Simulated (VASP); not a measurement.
# Nb: energy along a vibration (SMASS = -2)

Nb, Cmcm (no. 63), 2 atoms in the cell. PBEsol, energy along a line of displacements; PAW potentials Nb_sv (PBE set).

Mode: transverse mode at X; Step along the mode (Å): 0.01.

## Input

INCAR:
```
SYSTEM = Nb
GGA = PS
PREC = Accurate
ENCUT = 450
EDIFF = 1E-8
ALGO = Normal
LREAL = .False.
LASPH = .True.
ISMEAR = 1
SIGMA = 0.15
ISYM = 0
LWAVE = .False.
LCHARG = .False.
IBRION = 0
SMASS = -2
POTIM = 1
NSW = 9
NELMIN = 4
KPAR = 2
```

KPOINTS:
```
Automatic mesh
0
Gamma
  13 13 9
  0 0 0
```

POSCAR:
```
Nb
1.0
    2.1150000000      2.1150000000      0.0000000000
   -2.1150000000      2.1150000000      0.0000000000
    0.0000000000      0.0000000000      4.2300000000
Nb
2
Direct
   -0.0047281324      0.0047281324      0.0000000000
    0.5047281324      0.4952718676      0.5000000000

    0.0050000000   0.0000000000   0.0000000000
   -0.0050000000   0.0000000000   0.0000000000
```

Commands:
```
cat potpaw_PBE.64/Nb_sv/POTCAR > POTCAR
mpirun -np 2 vasp_std > vasp.out
```

## Result

- Harmonic frequency (THz, negative if unstable): 3.81
- Force constant (eV/Å²): 2.76
- Cubic term (eV/Å³): 0.0
- Quartic term (eV/Å⁴): -2

Energy along the mode:

| Displacement (Å) | Energy (meV) |
|---|---|
| -0.040 | 2.199 |
| -0.030 | 1.238 |
| -0.020 | 0.551 |
| -0.010 | 0.138 |
| 0.000 | 0.000 |
| 0.010 | 0.138 |
| 0.020 | 0.551 |
| 0.030 | 1.238 |
| 0.040 | 2.199 |

OSZICAR:
```
N       E                     dE             d eps       ncg     rms          rms(c)
DAV:   1     0.268356771356E+03    0.26836E+03   -0.14030E+04 25898   0.143E+03
DAV:   2    -0.593956140328E+01   -0.27430E+03   -0.27127E+03 32610   0.556E+02
DAV:   3    -0.217808175451E+02   -0.15841E+02   -0.15430E+02 50065   0.101E+02
DAV:   4    -0.222691661408E+02   -0.48835E+00   -0.48407E+00 33145   0.162E+01
DAV:   5    -0.222959572522E+02   -0.26791E-01   -0.26726E-01 44388   0.345E+00    0.980E+00
DAV:   6    -0.212872186242E+02    0.10087E+01   -0.20452E+00 35607   0.145E+01    0.330E+00
DAV:   7    -0.211602442540E+02    0.12697E+00   -0.79791E-01 45637   0.797E+00    0.154E+00
DAV:   8    -0.211677110519E+02   -0.74668E-02   -0.45113E-02 36870   0.236E+00    0.273E-01
DAV:   9    -0.211673735736E+02    0.33748E-03   -0.61912E-03 37223   0.855E-01    0.465E-02
DAV:  10    -0.211673524463E+02    0.21127E-04   -0.46508E-04 38634   0.229E-01    0.382E-02
DAV:  11    -0.211673384235E+02    0.14023E-04   -0.50433E-05 37764   0.963E-02    0.137E-02
DAV:  12    -0.211673408289E+02   -0.24054E-05   -0.54495E-06 39574   0.321E-02    0.480E-03
[... left out ...]
      7 T=  1862. E= -.20928252E+02 F= -.21168989E+02 E0= -.21168997E+02  EK= 0.24074E+00 SP= 0.00E+00 SK= 0.00E+00
      8 T=  1862. E= -.20927565E+02 F= -.21168301E+02 E0= -.21168300E+02  EK= 0.24074E+00 SP= 0.00E+00 SK= 0.00E+00
[... last step whole ...]
       N       E                     dE             d eps       ncg     rms          rms(c)
DAV:   1    -0.211673244320E+02    0.97663E-03   -0.52863E-03 42820   0.368E+00    0.666E-04
DAV:   2    -0.211673400361E+02   -0.15604E-04   -0.15834E-04 34812   0.590E-02    0.556E-04
DAV:   3    -0.211673402995E+02   -0.26333E-06   -0.26665E-06 28038   0.795E-03    0.441E-04
DAV:   4    -0.211673403065E+02   -0.70495E-08   -0.80544E-08 22648   0.150E-03
      9 T=  1862. E= -.20926604E+02 F= -.21167340E+02 E0= -.21167329E+02  EK= 0.24074E+00 SP= 0.00E+00 SK= 0.00E+00
```

Limits: NELMIN = 4 forces that many electronic steps, so a loose EDIFF looks better here than it is.

VASP 6.6.1 took 581 s on 2 cores (AMD EPYC 7R43 (Zen 3)), a shared host.
